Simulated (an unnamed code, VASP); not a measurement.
**Cross-check of ZrN between VASP and the unnamed code**

Aim: how closely do two programs agree when they are given the same cell, functional and k mesh? The cell is taken from a series of runs on this material, whose earlier steps may have relaxed, scaled, displaced or heated it; both programs get it as it stands.

Main program and level: unnamed code; plane waves, with VASP 6.6.1 beside it; LDA.

## Step 1: Starting point

The structure is cubic, space group Fm-3m (No. 225). The conventional cell has a = 4.526 Å, b = 4.526 Å, c = 4.526 Å, α = 90.00°, β = 90.00°, γ = 90.00°. Nearest to Zr lie 6 N at 2.26 Å. Nearest to N lie 6 Zr at 2.26 Å. Farther neighbours and most contacts between anions are not listed.

Structure file:

```xyz
2
Lattice="0.0000 2.2631 2.2631 2.2631 0.0000 2.2631 2.2631 2.2631 0.0000" Properties=species:S:1:pos:R:3 pbc="T T T"
Zr    2.2631    2.2631    2.2631
N     0.0000    0.0000    0.0000
```

## Step 2: VASP: elastic constants, LDA

Elastic constants are differences of stresses under small strains, so they test the stress and the mesh.

Lines of VASP's logs that name or quote its potential files are left out.

File INCAR:

```
SYSTEM = ZrN
PREC = Accurate
ENCUT = 600
EDIFF = 1E-08
NELM = 120
ISMEAR = 1
SIGMA = 0.25
LREAL = .FALSE.
ALGO = Normal
GGA = CA
NBANDS = 14
LASPH = .TRUE.
LORBIT = 11
LWAVE = .FALSE.
LCHARG = .FALSE.
ISIF = 3
IBRION = 6
NFREE = 2
POTIM = 0.015
NSW = 1
GGA_COMPAT = .FALSE.
KPAR = 2
```

File POSCAR:

```
ZrN
1.0
    0.0000000000      2.2630575208      2.2630575208
    2.2630575208      0.0000000000      2.2630575208
    2.2630575208      2.2630575208      0.0000000000
Zr N
1 1
Direct
    0.5000000000      0.5000000000      0.5000000000
    0.0000000000      0.0000000000      0.0000000000
```

File KPOINTS:

```
Automatic mesh
0
Gamma
4 4 4
0 0 0
```

PAW data sets: Zr_sv and N (LDA family, release 64).

Started as:

```bash
mpirun -np 2 vasp_std
```

Numbers of over 12 decimals in the logs are rounded to 6 here.

What it wrote:

```text
[banner, memory and clock lines left out]
running    2 mpi-ranks, on    1 nodes
 distrk:  each k-point on    1 cores,    2 groups
 distr:  one band on    1 cores,    1 groups

 POSCAR found type information on POSCAR ZrN
 POSCAR found :  2 types and       2 ions
 LDA part: xc-table for (Slater(with rela. corr.)+CA(PZ))
 , standard interpolation
 POSCAR, INCAR and KPOINTS ok, starting setup
 FFT: planning ... GRIDC
 FFT: planning ... GRID_SOFT
 FFT: planning ... GRID
 WAVECAR not read
 entering main loop
       N       E                     dE             d eps       ncg     rms          rms(c)
DAV:   1     0.122287624184E+03    0.12229E+03   -0.10296E+04   224   0.135E+03
DAV:   2    -0.189648716558E+02   -0.14125E+03   -0.13302E+03   290   0.345E+02
DAV:   3    -0.257975486614E+02   -0.68327E+01   -0.68069E+01   364   0.674E+01
DAV:   4    -0.258431837662E+02   -0.45635E-01   -0.45620E-01   272   0.547E+00
DAV:   5    -0.258439118134E+02   -0.72805E-03   -0.72804E-03   282   0.438E-01    0.238E+01
DAV:   6    -0.225842365964E+02    0.32597E+01   -0.91451E+00   224   0.290E+01    0.907E+00
DAV:   7    -0.224376008893E+02    0.14664E+00   -0.62164E-01   276   0.713E+00    0.762E+00
DAV:   8    -0.224148399088E+02    0.22761E-01   -0.27602E-01   266   0.471E+00    0.395E+00
DAV:   9    -0.223992648583E+02    0.15575E-01   -0.64909E-02   230   0.236E+00    0.122E+00
DAV:  10    -0.223987315569E+02    0.53330E-03   -0.17781E-03   294   0.459E-01    0.410E-01
DAV:  11    -0.223986094511E+02    0.12211E-03   -0.62082E-04   236   0.237E-01    0.931E-02
DAV:  12    -0.223985989832E+02    0.10468E-04   -0.25727E-05   268   0.505E-02    0.579E-03
DAV:  13    -0.223985988938E+02    0.89417E-07   -0.65537E-07   274   0.812E-03    0.467E-03
DAV:  14    -0.223985988645E+02    0.29238E-07   -0.63051E-08   248   0.237E-03    0.810E-04
DAV:  15    -0.223985988646E+02   -0.67530E-10   -0.16885E-09   130   0.482E-04
   1 F= -.22398599E+02 E0= -.22394812E+02  d E =-.113614E-01
[... from here on, the cycles between the ionic steps are left out ...]
   2 F= -.22391501E+02 E0= -.22388245E+02  d E =-.976676E-02
   3 F= -.22387158E+02 E0= -.22383892E+02  d E =-.979703E-02
   9 F= -.22398084E+02 E0= -.22394960E+02  d E =-.937080E-02
  10 F= -.22398084E+02 E0= -.22394960E+02  d E =-.937088E-02
  11 F= -.22398084E+02 E0= -.22394960E+02  d E =-.937085E-02
  12 F= -.22398084E+02 E0= -.22394960E+02  d E =-.937089E-02
  13 F= -.22398084E+02 E0= -.22394960E+02  d E =-.937084E-02
  14 F= -.22397235E+02 E0= -.22393484E+02  d E =-.112547E-01
  15 F= -.22397235E+02 E0= -.22393484E+02  d E =-.112546E-01
  16 F= -.22397235E+02 E0= -.22393483E+02  d E =-.112547E-01
 Finite differences progress:
  Degree of freedom:   8/  8
  Displacement:        1/  2
  Total:              15/ 16
 bond charge predicted
       N       E                     dE             d eps       ncg     rms          rms(c)
DAV:   1    -0.223974344882E+02   -0.19951E-03   -0.30520E+00   364   0.110E+01    0.206E-01
DAV:   2    -0.223977454864E+02   -0.31100E-03   -0.18359E-02   480   0.986E-01    0.107E-01
DAV:   3    -0.223972307774E+02    0.51471E-03   -0.12954E-03   376   0.304E-01    0.277E-02
DAV:   4    -0.223972381313E+02   -0.73539E-05   -0.13281E-04   454   0.845E-02    0.208E-02
DAV:   5    -0.223972363606E+02    0.17706E-05   -0.19914E-06   408   0.137E-02    0.130E-02
DAV:   6    -0.223972349686E+02    0.13921E-05   -0.16628E-06   394   0.146E-02    0.153E-03
DAV:   7    -0.223972349846E+02   -0.16073E-07   -0.21688E-07   436   0.419E-03    0.131E-03
DAV:   8    -0.223972349826E+02    0.20027E-08   -0.37263E-09   212   0.756E-04
  17 F= -.22397235E+02 E0= -.22393483E+02  d E =-.112546E-01
 Finite differences progress:
  Degree of freedom:   8/  8
  Displacement:        2/  2
  Total:              16/ 16
```

Parts of OUTCAR (step 2):

```text
ion  position               nearest neighbor table
   1  0.500  0.500  0.500-   2 2.26   2 2.26   2 2.26   2 2.26   2 2.26   2 2.26
   2  0.000  0.000  0.000-   1 2.26   1 2.26   1 2.26   1 2.26   1 2.26   1 2.26

  LATTYP: Found a face centered cubic cell.
 ALAT       =     4.5261150416

 Subroutine GETGRP returns: Found 48 space group operations
 (whereof 48 operations were pure point group operations)

The static configuration has the point symmetry O_h .

 Found      8 irreducible k-points:

   k-points           NKPTS =      8   k-points in BZ     NKDIM =      8   number of bands    NBANDS=     14

   dimension x,y,z NGX =    28 NGY =   28 NGZ =   28
   dimension x,y,z NGXF=    56 NGYF=   56 NGZF=   56

   ENCUT  =  600.0 eV  44.10 Ry    6.64 a.u.   6.39  6.39  6.39*2*pi/ulx,y,z

   NELECT =      17.0000    total number of electrons

 k-points in reciprocal lattice and weights: Automatic mesh
   0.00000000  0.00000000  0.00000000       0.016
   0.25000000  0.00000000  0.00000000       0.125
   0.50000000  0.00000000  0.00000000       0.062
   0.25000000  0.25000000  0.00000000       0.094
   0.50000000  0.25000000  0.00000000       0.375
  -0.25000000  0.25000000  0.00000000       0.188
   0.50000000  0.50000000  0.00000000       0.047
  -0.25000000  0.50000000  0.25000000       0.094

 average (electrostatic) potential at core
       1 -71.5220       2 -56.9134

 E-fermi :  11.7948

 k-point     1 :       0.0000    0.0000    0.0000
  band No.  band energies     occupation
    ...
      7       9.5548      2.00000
      8       9.5552      2.00000
      9      11.7878      1.04774
     10      11.7920      1.01898
     11      11.7920      1.01898
     12      13.8782     -0.00000
     13      13.8831     -0.00000
     14      15.5997     -0.00000

 k-point     2 :       0.2500    0.0000    0.0000
  band No.  band energies     occupation
    ...
      4     -14.7171      2.00000
      5      -2.7733      2.00000
      6       6.5157      2.00000
      7       7.5093      2.00000
      8       7.5109      2.00000
      9      12.9039     -0.00000
     10      13.3527     -0.00000
     11      13.3532     -0.00000
     12      17.1960      0.00000
     13      17.1988      0.00000
    ...

 k-point     3 :       0.5000    0.0000    0.0000
  band No.  band energies     occupation
    ...
      4     -14.7700      2.00000
      5      -1.4898      2.00000
      6       4.3883      2.00000
      7       6.3625      2.00000
      8       6.3627      2.00000
      9      15.4339     -0.00000
     10      15.4993     -0.00000
     11      15.5008     -0.00000
     12      17.2083      0.00000
     13      20.3850      0.00000
    ...

  Total        0.1245879      0.1076790      0.1076790     -0.0000000      0.0000000      0.0000000
  in kB        8.6113198      7.4426010      7.4426010     -0.0000000      0.0000000      0.0000000
  external PRESSURE =       7.8321740 kB  Pullay stress =       0.0000000 kB

  energy-cutoff  :      600.00
  volume of cell :       23.18
      direct lattice vectors                 reciprocal lattice vectors
     0.000000000  2.263057521  2.263057521    -0.220940032  0.220940032  0.220940032
     2.263057521  0.000000000  2.263057521     0.220940032 -0.220940032  0.220940032
     2.263057521  2.263057521  0.000000000     0.220940032  0.220940032 -0.220940032

 POSITION                                       TOTAL-FORCE (eV/Angst)
 -----------------------------------------------------------------------------------
      2.26306      2.26306      2.26306        -0.181676      0.000000      0.000000
     -0.01500      0.00000      0.00000         0.181676      0.000000      0.000000
 -----------------------------------------------------------------------------------
    total drift:                               -0.000067      0.000000      0.000000

  FREE ENERGIE OF THE ION-ELECTRON SYSTEM (eV)
  ---------------------------------------------------
  free  energy   TOTEN  =       -22.3972349826 eV

  energy  without entropy=      -22.3859804095  energy(sigma->0) =      -22.39348346

  SYMMETRIZED ELASTIC MODULI (kBar)
 Direction    XX          YY          ZZ          XY          YZ          ZX
 --------------------------------------------------------------------------------
 XX        5729.0882   1407.9033   1407.9033      0.0000     -0.0000      0.0000
 YY        1407.9033   5729.0882   1407.9033      0.0000     -0.0000      0.0000
 ZZ        1407.9033   1407.9033   5729.0882     -0.0000      0.0000      0.0000
 XY           0.0000      0.0000     -0.0000    372.7005      0.0000      0.0000
 YZ          -0.0000     -0.0000      0.0000      0.0000    372.7005      0.0000
 ZX           0.0000      0.0000      0.0000      0.0000      0.0000    372.7005
 --------------------------------------------------------------------------------

 Eigenvectors and eigenvalues of the dynamical matrix
 ----------------------------------------------------

   1 f  =   15.616737 THz    98.122851 2PiTHz  520.918267 cm-1    64.585605 meV
             X         Y         Z           dx          dy          dz
      2.263058  2.263058  2.263058     0.000000    0.000000   -0.364716
      0.000000  0.000000  0.000000     0.000000    0.000000    0.931119

   2 f  =   15.616737 THz    98.122851 2PiTHz  520.918267 cm-1    64.585605 meV
             X         Y         Z           dx          dy          dz
      2.263058  2.263058  2.263058     0.000000   -0.364716   -0.000000
      0.000000  0.000000  0.000000     0.000000    0.931119   -0.000000

   3 f  =   15.616737 THz    98.122851 2PiTHz  520.918267 cm-1    64.585605 meV
             X         Y         Z           dx          dy          dz
      2.263058  2.263058  2.263058    -0.364716    0.000000    0.000000
      0.000000  0.000000  0.000000     0.931119   -0.000000    0.000000

   4 f/i=    0.000912 THz     0.005727 2PiTHz    0.030405 cm-1     0.003770 meV
             X         Y         Z           dx          dy          dz
      2.263058  2.263058  2.263058    -0.114231   -0.113357    0.917106
      0.000000  0.000000  0.000000    -0.044744   -0.044401    0.359228

   5 f/i=    0.000912 THz     0.005727 2PiTHz    0.030405 cm-1     0.003770 meV
             X         Y         Z           dx          dy          dz
      2.263058  2.263058  2.263058     0.920546    0.066842    0.122921
      0.000000  0.000000  0.000000     0.360575    0.026182    0.048148

   6 f/i=    0.000912 THz     0.005727 2PiTHz    0.030405 cm-1     0.003770 meV
             X         Y         Z           dx          dy          dz
      2.263058  2.263058  2.263058    -0.080801    0.921772    0.103869
      0.000000  0.000000  0.000000    -0.031650    0.361056    0.040685

 ELASTIC MODULI CONTR FROM IONIC RELAXATION (kBar)
 Direction    XX          YY          ZZ          XY          YZ          ZX
 --------------------------------------------------------------------------------
 XX           0.0000      0.0000      0.0000      0.0000      0.0000      0.0000
 YY           0.0000      0.0000      0.0000      0.0000      0.0000      0.0000
 ZZ           0.0000      0.0000      0.0000      0.0000      0.0000      0.0000
 XY           0.0000      0.0000      0.0000      0.0000      0.0000      0.0000
 YZ           0.0000      0.0000      0.0000      0.0000      0.0000      0.0000
 ZX           0.0000      0.0000      0.0000      0.0000      0.0000      0.0000
 --------------------------------------------------------------------------------

 TOTAL ELASTIC MODULI (kBar)
 Direction    XX          YY          ZZ          XY          YZ          ZX
 --------------------------------------------------------------------------------
 XX        5729.0882   1407.9033   1407.9033      0.0000     -0.0000      0.0000
 YY        1407.9033   5729.0882   1407.9033      0.0000     -0.0000      0.0000
 ZZ        1407.9033   1407.9033   5729.0882     -0.0000      0.0000      0.0000
 XY           0.0000      0.0000     -0.0000    372.7005      0.0000      0.0000
 YZ          -0.0000     -0.0000      0.0000      0.0000    372.7005      0.0000
 ZX           0.0000      0.0000      0.0000      0.0000      0.0000    372.7005
 --------------------------------------------------------------------------------

 total charge
# of ion       s       p       d       tot
------------------------------------------
    1        2.173   6.044   1.734   9.951
    2        1.230   2.469   0.000   3.699
--------------------------------------------------
tot          3.403   8.513   1.734  13.650

[... 3 further parts left out ...]
```

CONTCAR:

```
ZrN
   1.00000000000000
     0.0000000000000000    2.2630575207999999    2.2630575207999999
     2.2630575207999999    0.0000000000000000    2.2630575207999999
     2.2630575207999999    2.2630575207999999    0.0000000000000000
  Zr              N
     1     1
Direct
     0.5000000000000000    0.5000000000000000    0.5000000000000000
     0.0033141004729516   -0.0033141004729516   -0.0033141004729516
```

This run has no spin polarisation. Its electron count is odd, so without a moment it is a metal by construction. The last energy, forces, stress and levels in OUTCAR belong to the last displaced cell, not to the cell of POSCAR. The k-mesh is coarse for a metal.

Levels, forces or a CONTCAR printed for this step are those of its last displaced cell, not of the structure at rest.

[end of part 1 of 2]

[Lines on the potential files, build, host, timing and source positions are cut from VASP's logs without a mark.]

[Logs are printed without paths, hosts, clocks, repeated set-up lines and the standing remarks that a program may print on its own settings, such as how far it seeks lower states.]

[Hosts, paths, dates, database ids (printed as entryN), source tags and the programs' standing remarks are cut or masked in the printed files.]

[VASP runs that did not converge can be left out without a line of their own.]
